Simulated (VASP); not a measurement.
# LaIr2 (Fd-3m) in VASP: further runs

LaIr2 is run at these levels: PBEsol; tasks: single point.

All numbers are computed with VASP 6.6.1; they aren't measurements. Logs are shortened: lines on timing, memory, paths and dates and some standing lists are left out, and cuts for length are marked.

### 1 The cell of the first run

Symmetry: Fd-3m, No. 227, cubic system. The conventional cell has a = 7.686 Å, b = 7.686 Å, c = 7.686 Å, α = 90.00°, β = 90.00°, γ = 90.00°. La (site symmetry -43m) has 12 Ir at 3.19 Å and 4 La at 3.33 Å within 4.2 Å. Within 3.6 Å of Ir (site symmetry -3m) lie 6 Ir at 2.72 Å and 6 La at 3.19 Å.

### 2 Single point, PBEsol

Input file INCAR:

```
SYSTEM = LaIr2
ALGO     = Normal         ! electronic algorithm
EDIFF    = 1E-6           ! SCF threshold, eV
ENCUT    = 520            ! plane-wave cutoff, eV
GGA      = PS             ! functional
ISIF     = 2              ! what is computed and relaxed
ISMEAR   = 1              ! smearing method
LASPH    = .True.         ! aspherical terms in the spheres
LCHARG   = .False.        ! write CHGCAR
LREAL    = .False.        ! projectors in reciprocal space
LWAVE    = .False.        ! write WAVECAR
NBANDS   = 38             ! bands
NELM     = 60             ! most SCF steps
PREC     = Accurate       ! precision mode
SIGMA    = 0.5            ! smearing width, eV
```

Input file KPOINTS:

```
k-points
0
Gamma
  6 6 6
  0 0 0
```

Input file POSCAR:

```
LaIr2
1.0
    0.0000000000      3.8430000000      3.8430000000
    3.8430000000      0.0000000000      3.8430000000
    3.8430000000      3.8430000000      0.0000000000
La Ir
2 4
Direct
    0.0000000000      0.0000000000      0.0000000000
    0.2500000000      0.2500000000      0.2500000000
    0.6250000000      0.6250000000      0.6250000000
    0.1250000000      0.6250000000      0.6250000000
    0.6250000000      0.6250000000      0.1250000000
    0.6250000000      0.1250000000      0.6250000000
```

Potentials or basis: VASP PAW PBE potentials, release 64 (La, Ir).

Run with:

```
$ cat potpaw_PBE.64/La/POTCAR potpaw_PBE.64/Ir/POTCAR > POTCAR
$ mpirun -np 1 vasp_std > vasp.out
```

OUTCAR:

```text
SYSTEM = LaIr2
   EDIFF = 1E-6
   ENCUT = 520
   GGA = PS
   ISIF = 2
   ISMEAR = 1
   LASPH = .True.
   LREAL = .False.
   NELM = 60
   PREC = Accurate

 ion  position               nearest neighbor table
   1  0.000  0.000  0.000-   6 3.19   4 3.19   3 3.19   5 3.19   5 3.19   5 3.19   3 3.19   4 3.19
                             6 3.19   4 3.19   3 3.19   6 3.19   2 3.33   2 3.33   2 3.33   2 3.33
   2  0.250  0.250  0.250-   5 3.19   3 3.19   4 3.19   6 3.19   4 3.19   6 3.19   3 3.19   6 3.19
                             5 3.19   3 3.19   5 3.19   4 3.19   1 3.33   1 3.33   1 3.33   1 3.33
   3  0.625  0.625  0.625-   4 2.72   5 2.72   6 2.72   5 2.72   6 2.72   4 2.72   1 3.19   2 3.19
                             1 3.19   2 3.19   1 3.19   2 3.19
   4  0.125  0.625  0.625-   3 2.72   5 2.72   6 2.72   3 2.72   5 2.72   6 2.72   2 3.19   1 3.19
                             2 3.19   1 3.19   1 3.19   2 3.19
   5  0.625  0.625  0.125-   3 2.72   3 2.72   4 2.72   6 2.72   6 2.72   4 2.72   1 3.19   2 3.19
                             1 3.19   2 3.19   1 3.19   2 3.19
   6  0.625  0.125  0.625-   3 2.72   5 2.72   3 2.72   4 2.72   5 2.72   4 2.72   1 3.19   2 3.19
                             2 3.19   1 3.19   1 3.19   2 3.19

  LATTYP: Found a face centered cubic cell.
 ALAT       =     7.6860000000

  Lattice vectors:

 A1 = (   0.0000000000,   3.8430000000,   3.8430000000)
 A2 = (   3.8430000000,   0.0000000000,   3.8430000000)
 A3 = (   3.8430000000,   3.8430000000,   0.0000000000)

Analysis of symmetry for initial positions (statically):
=====================================================================
 Subroutine PRICEL returns:
 Original cell was already a primitive cell.

 Routine SETGRP: Setting up the symmetry group for a
 face centered cubic supercell.

 Subroutine GETGRP returns: Found 48 space group operations
 (whereof 24 operations were pure point group operations)
 out of a pool of 48 trial point group operations.

The static configuration has the point symmetry T_d .
 The point group associated with its full space group is O_h .

Analysis of symmetry for dynamics (positions and initial velocities):
=====================================================================
 Subroutine PRICEL returns:
 Original cell was already a primitive cell.

 Routine SETGRP: Setting up the symmetry group for a
 face centered cubic supercell.

 Subroutine GETGRP returns: Found 48 space group operations
 (whereof 24 operations were pure point group operations)
 out of a pool of 48 trial point group operations.

The dynamic configuration has the point symmetry T_d .
 The point group associated with its full space group is O_h .

 Subroutine INISYM returns: Found 48 space group operations
 (whereof 24 operations are pure point group operations),
 and found     1 'primitive' translations

----------------------------------------------------------------------------------------

                                     Primitive cell

  volume of cell :     113.5118

  direct lattice vectors                    reciprocal lattice vectors
     0.000000000  3.843000000  3.843000000    -0.130106687  0.130106687  0.130106687
     3.843000000  0.000000000  3.843000000     0.130106687 -0.130106687  0.130106687
     3.843000000  3.843000000  0.000000000     0.130106687  0.130106687 -0.130106687

  length of vectors
     5.434822720  5.434822720  5.434822720     0.225351393  0.225351393  0.225351393

  position of ions in fractional coordinates (direct lattice)
     0.000000000  0.000000000  0.000000000
     0.250000000  0.250000000  0.250000000
     0.625000000  0.625000000  0.625000000
     0.125000000  0.625000000  0.625000000
     0.625000000  0.625000000  0.125000000
     0.625000000  0.125000000  0.625000000

  ion indices of the primitive-cell ions
   primitive index   ion index
                 1           1
                 2           2
                 3           3
                 4           4
                 5           5
                 6           6

----------------------------------------------------------------------------------------

 KPOINTS: k-points

Automatic generation of k-mesh.
 Grid dimensions read from file:
 generate k-points for:    6    6    6

 Generating k-lattice:

  Cartesian coordinates                     Fractional coordinates (reciprocal lattice)
    -0.021684448  0.021684448  0.021684448     0.166666667  0.000000000  0.000000000
     0.021684448 -0.021684448  0.021684448     0.000000000  0.166666667  0.000000000
     0.021684448  0.021684448 -0.021684448     0.000000000  0.000000000  0.166666667

  Length of vectors
     0.037558566  0.037558566  0.037558566

  Shift w.r.t. Gamma in fractional coordinates (k-lattice)
     0.000000000  0.000000000  0.000000000

 Subroutine IBZKPT returns following result:
 ===========================================

 Found     16 irreducible k-points:

 Following reciprocal coordinates:
            Coordinates               Weight
  0.000000  0.000000  0.000000      1.000000
  0.166667  0.000000  0.000000      8.000000
  0.333333  0.000000  0.000000      8.000000
  0.500000  0.000000  0.000000      4.000000
  0.166667  0.166667  0.000000      6.000000
  0.333333  0.166667  0.000000     24.000000
[... 8 lines left out ...]
 -0.333333  0.333333  0.166667     24.000000
 -0.333333  0.500000  0.166667     12.000000
   k-points           NKPTS =     16   k-points in BZ     NKDIM =     16   number of bands    NBANDS=     38
   number of dos      NEDOS =    301   number of ions     NIONS =      6
   total plane-waves  NPLWV =  64000
   dimension x,y,z NGX =    40 NGY =   40 NGZ =   40
   dimension x,y,z NGXF=    80 NGYF=   80 NGZF=   80
   ions per type =               2   4
   NGX,Y,Z   is equivalent  to a cutoff of  12.24, 12.24, 12.24 a.u.
   NGXF,Y,Z  is equivalent  to a cutoff of  24.47, 24.47, 24.47 a.u.
 SYSTEM =  LaIr2
   PREC   = accura    normal or accurate (medium, high low for compatibility)
   ISTART =      0    job   : 0-new  1-cont  2-samecut
   ICHARG =      2    charge: 1-file 2-atom 10-const
   ISPIN  =      1    spin polarized calculation?
   LNONCOLLINEAR =      F non collinear calculations
   LSORBIT =      F    spin-orbit coupling
   LASPH  =      T    aspherical Exc in radial PAW
   ENCUT  =  520.0 eV  38.22 Ry    6.18 a.u.  10.11 10.11 10.11*2*pi/ulx,y,z
   NELM   =     60;   NELMIN=  2; NELMDL= -5     # of ELM steps
   EDIFF  = 0.1E-05   stopping-criterion for ELM
   LREAL  =      F    real-space projection
   EDIFFG = 0.1E-04   stopping-criterion for IOM
   NSW    =      0    number of steps for IOM
   IBRION =     -1    ionic relax: 0-MD 1-quasi-New 2-CG
   NFREE  =      0    steps in history (QN), initial steepest desc. (CG)
   ISIF   =      2    stress and relaxation
   ISYM   =      2    0-nonsym 1-usesym 2-fastsym
   POTIM  = 0.5000    time-step for ionic-motion
   TEBEG  =    0.0;   TEEND  =   0.0 temperature during run
   PSTRESS=    0.0 pullay stress
   NELECT =      58.0000    total number of electrons
   NUPDOWN=      -1.0000    fix difference up-down
   EMIN   =  10.00;   EMAX   =-10.00  energy-range for DOS
   EFERMI =   0.00;   METHOD = LEGACY
   ISMEAR =     1;   SIGMA  =   0.50  broadening in eV -4-tet -1-fermi 0-gaus
   EFERMI_NEDOS =   21; number of points for ismear=-14 and -15
   IALGO  =     38    algorithm
   IMIX   =      4    mixing-type and parameters
     AMIX     =   0.40;   BMIX     =  1.00
     AMIX_MAG =   1.60;   BMIX_MAG =  1.00
  volume/ion in A,a.u.               =      18.92       127.67
  Fermi-wavevector in a.u.,A,eV,Ry     =   1.308791  2.473257 23.305896  1.712935
  Thomas-Fermi vector in A             =   2.439434
   LORBIT       =      0    0 simple, 1 ext, 2 COOP (PROOUT), +10 PAW based schemes
   GGA     = PS    functional components
   LHFCALC =     F    Hartree Fock is set to
   AEXX    =    0.0000 exact exchange contribution
   IVDW    =     0    specifies the selected vdW correction
   LEPSILON=     F    determine dielectric tensor
   LRPA    =     F    only Hartree local field effects (RPA)
 non-spin polarized calculation
 Methfessel and Paxton  Order N= 1 SIGMA  =   0.50
  energy-cutoff  :      520.00
  volume of cell :      113.51
 maximum number of plane-waves:      3119
   NGX = 21   NGY = 21   NGZ = 21

 number of electron      58.0000005 magnetization

 Free energy of the ion-electron system (eV)
  ---------------------------------------------------
  ext. energy  EPLUGINS =         0.00000000
  ---------------------------------------------------
  free energy    TOTEN  =       -54.13396657 eV

  energy without entropy =      -54.19672342  energy(sigma->0) =      -54.15488552

 E-fermi :   9.7853     XC(G=0): -12.5011

 val. band max:        9.7677456338   @ k =  -0.1667   0.1667   0.0000
 cond. band min:       9.7857896407   @ k =   0.5000   0.3333   0.0000
 fundamental gap:      0.0180440068
 Fermi energy:         9.7852851030

 k-point     1 :       0.0000    0.0000    0.0000
  band No.  band energies     occupation
      1     -22.3285      2.00000
      2     -21.8291      2.00000
      3      -6.5848      2.00000
      4      -6.5848      2.00000
      5      -6.5848      2.00000
      6      -5.5727      2.00000
[... 30 lines left out ...]
     37      12.3664     -0.00000
     38      12.3815     -0.00000

 k-point     2 :       0.1667    0.0000    0.0000
  band No.  band energies     occupation
      1     -22.3033      2.00000
      2     -21.8551      2.00000
      3      -6.6028      2.00000
      4      -6.6028      2.00000
      5      -6.5710      2.00000
      6      -5.6166      2.00000
[... 30 lines left out ...]
     37      12.2845     -0.00000
     38      12.3867     -0.00000
[... 531 lines left out ...]
     37      12.5618     -0.00000
     38      12.6032     -0.00000

 k-point    16 :      -0.3333    0.5000    0.1667
  band No.  band energies     occupation
      1     -22.0807      2.00000
      2     -22.0807      2.00000
      3      -6.8249      2.00000
      4      -6.8249      2.00000
      5      -6.0818      2.00000
      6      -6.0818      2.00000
[... 30 lines left out ...]
     37      12.5043     -0.00000
     38      12.5045     -0.00000

------------------------ aborting loop because EDIFF is reached ----------------------------------------

  FORCE on cell =-STRESS in cart. coord.  units (eV):
  Direction    XX          YY          ZZ          XY          YZ          ZX
  --------------------------------------------------------------------------------------
  -------------------------------------------------------------------------------------
  Total       -2.4149062     -2.4149062     -2.4149062      0.0000000      0.0000000     -0.0000000
  in kB      -34.0855022    -34.0855022    -34.0855022      0.0000000      0.0000000     -0.0000000
  external PRESSURE =     -34.0855022 kB  Pullay stress =       0.0000000 kB

 VOLUME and BASIS-vectors are now :
 -----------------------------------------------------------------------------
  energy-cutoff  :      520.00
  volume of cell :      113.51
      direct lattice vectors                 reciprocal lattice vectors
     0.000000000  3.843000000  3.843000000    -0.130106687  0.130106687  0.130106687
     3.843000000  0.000000000  3.843000000     0.130106687 -0.130106687  0.130106687
     3.843000000  3.843000000  0.000000000     0.130106687  0.130106687 -0.130106687

 POSITION                                       TOTAL-FORCE (eV/Angst)
 -----------------------------------------------------------------------------------
      0.00000      0.00000      0.00000        -0.000000     -0.000000     -0.000000
      1.92150      1.92150      1.92150         0.000000      0.000000      0.000000
      4.80375      4.80375      4.80375        -0.000000     -0.000000     -0.000000
      4.80375      2.88225      2.88225        -0.000000     -0.000000     -0.000000
      2.88225      2.88225      4.80375        -0.000000     -0.000000     -0.000000
      2.88225      4.80375      2.88225        -0.000000     -0.000000     -0.000000
 -----------------------------------------------------------------------------------
    total drift:                                0.000000      0.000000      0.000000

  FREE ENERGIE OF THE ION-ELECTRON SYSTEM (eV)
  ---------------------------------------------------
  free  energy   TOTEN  =       -54.1339665686 eV

  energy  without entropy=      -54.1967234247  energy(sigma->0) =      -54.15488552
```

It took 2.5 min on 1 thread of AMD EPYC 7R13, shared host; peak memory 0.25 GiB.

What came out:

```yaml
Free_energy: -54.1340 eV
Pressure: -3.4 GPa
Band_gap_on_the_k_mesh: zero (bands 29 and 30 overlap by 1.22 eV)
```

Caveat: the cell stands under tension; so wide a smearing shifts energies and pressures; the PAW data sets were made with another functional, which shifts forces and pressure a little; spin-orbit coupling is left out, which moves the levels of the heavy elements.

### 3 Single point, PBEsol

Input file INCAR:

```
SYSTEM = LaIr2
PREC     = Accurate       ! precision mode
ENCUT    = 520            ! plane-wave cutoff, eV
EDIFF    = 1E-7           ! SCF threshold, eV
ISMEAR   = 1              ! smearing method
SIGMA    = 0.3            ! smearing width, eV
LREAL    = .FALSE.        ! projectors in reciprocal space
LASPH    = .TRUE.         ! aspherical terms in the spheres
NELM     = 100            ! most SCF steps
ALGO     = Normal         ! electronic algorithm
ISIF     = 2              ! what is computed and relaxed
LWAVE    = .FALSE.        ! write WAVECAR
LCHARG   = .TRUE.         ! write CHGCAR
GGA      = PS             ! functional
LELF     = .TRUE.         ! ELF
LVHAR    = .TRUE.       
NBANDS   = 38             ! bands
```

Input file KPOINTS:

```
regular mesh
0
G
  6 6 6
  0 0 0
```

POSCAR is that of step 2.

Potentials or basis: VASP PAW PBE potentials, release 64 (La, Ir).

Run with:

```
$ cat potpaw_PBE.64/La/POTCAR potpaw_PBE.64/Ir/POTCAR > POTCAR
$ mpirun -np 1 vasp_std > vasp.out
```

Wall time 2.5 min (1 thread of AMD EPYC 7R13, shared host); peak memory 0.25 GiB.

It converged, with:

```yaml
Free_energy: -54.1514 eV
Pressure: -3.3 GPa
Band_gap_on_the_k_mesh: zero (bands 29 and 30 overlap by 1.22 eV)
```

Levels at points of the mesh, in eV from the Fermi level:
| k point | band 27 | band 28 | band 29 | band 30 | band 31 | band 32 |
| --- | --- | --- | --- | --- | --- | --- |
| (0.00, 0.00, 0.00) | -0.57 | -0.57 | 0.76 | 0.76 | 0.76 | 0.89 |
| (0.50, 0.00, 0.00) | -0.78 | -0.19 | -0.19 | 0.75 | 0.75 | 1.07 |
| (0.50, 0.50, 0.00) | -0.58 | -0.58 | -0.46 | -0.46 | 1.06 | 1.06 |

Caveat: the cell stands under tension; so wide a smearing shifts energies and pressures; the PAW data sets were made with another functional, which shifts forces and pressure a little; spin-orbit coupling is left out, which moves the levels of the heavy elements.

### 4 Single point, PBEsol

Input file INCAR:

```
SYSTEM = LaIr2
  ALGO = Normal
  EDIFF = 1E-7
  ENCUT = 520
  GGA = PS
  ISIF = 2
  ISMEAR = 1
  LASPH = .True.
  LCHARG = .True.
  LELF = .True.
  LREAL = .False.
  LVHAR = .True.
  LWAVE = .False.
  NBANDS = 38
  NELM = 60
  PREC = Accurate
  SIGMA = 0.2
```

Input file KPOINTS:

```
k-points
0
Gamma
  6 6 6
  0 0 0
```

POSCAR is that of step 3.

Run with:

```
$ cat potpaw_PBE.64/La/POTCAR potpaw_PBE.64/Ir/POTCAR > POTCAR
$ mpirun -np 1 vasp_std > vasp.out
```

It took 2.7 min on 1 thread of AMD EPYC 7R13, shared host; peak memory 0.25 GiB.

The run converged. Its results:

| Item | Value |
| --- | --- |
| Free energy | -54.1542 eV |
| Pressure | -3.3 GPa |
| Band gap on the k mesh | zero (bands 29 and 30 overlap by 1.22 eV) |

Levels at points of the mesh, in eV from the Fermi level:
| k point | band 25 | band 26 | band 27 | band 28 | band 29 | band 30 | band 31 | band 32 | band 33 | band 34 |
| --- | --- | --- | --- | --- | --- | --- | --- | --- | --- | --- |
| (0.00, 0.00, 0.00) | -0.60 | -0.60 | -0.54 | -0.54 | 0.79 | 0.79 | 0.79 | 0.92 | 2.16 | 2.16 |
| (0.50, 0.00, 0.00) | -0.84 | -0.75 | -0.75 | -0.16 | -0.16 | 0.78 | 0.78 | 1.10 | 2.15 | 2.44 |
| (0.50, 0.50, 0.00) | -1.80 | -1.80 | -0.55 | -0.55 | -0.43 | -0.43 | 1.09 | 1.09 | 2.20 | 2.20 |

Caveat: the cell stands under tension; the PAW data sets were made with another functional, which shifts forces and pressure a little; spin-orbit coupling is left out, which moves the levels of the heavy elements.

[end of part 1 of 2]

The gap in the log of VASP goes by the Fermi energy; the results here count the filled bands.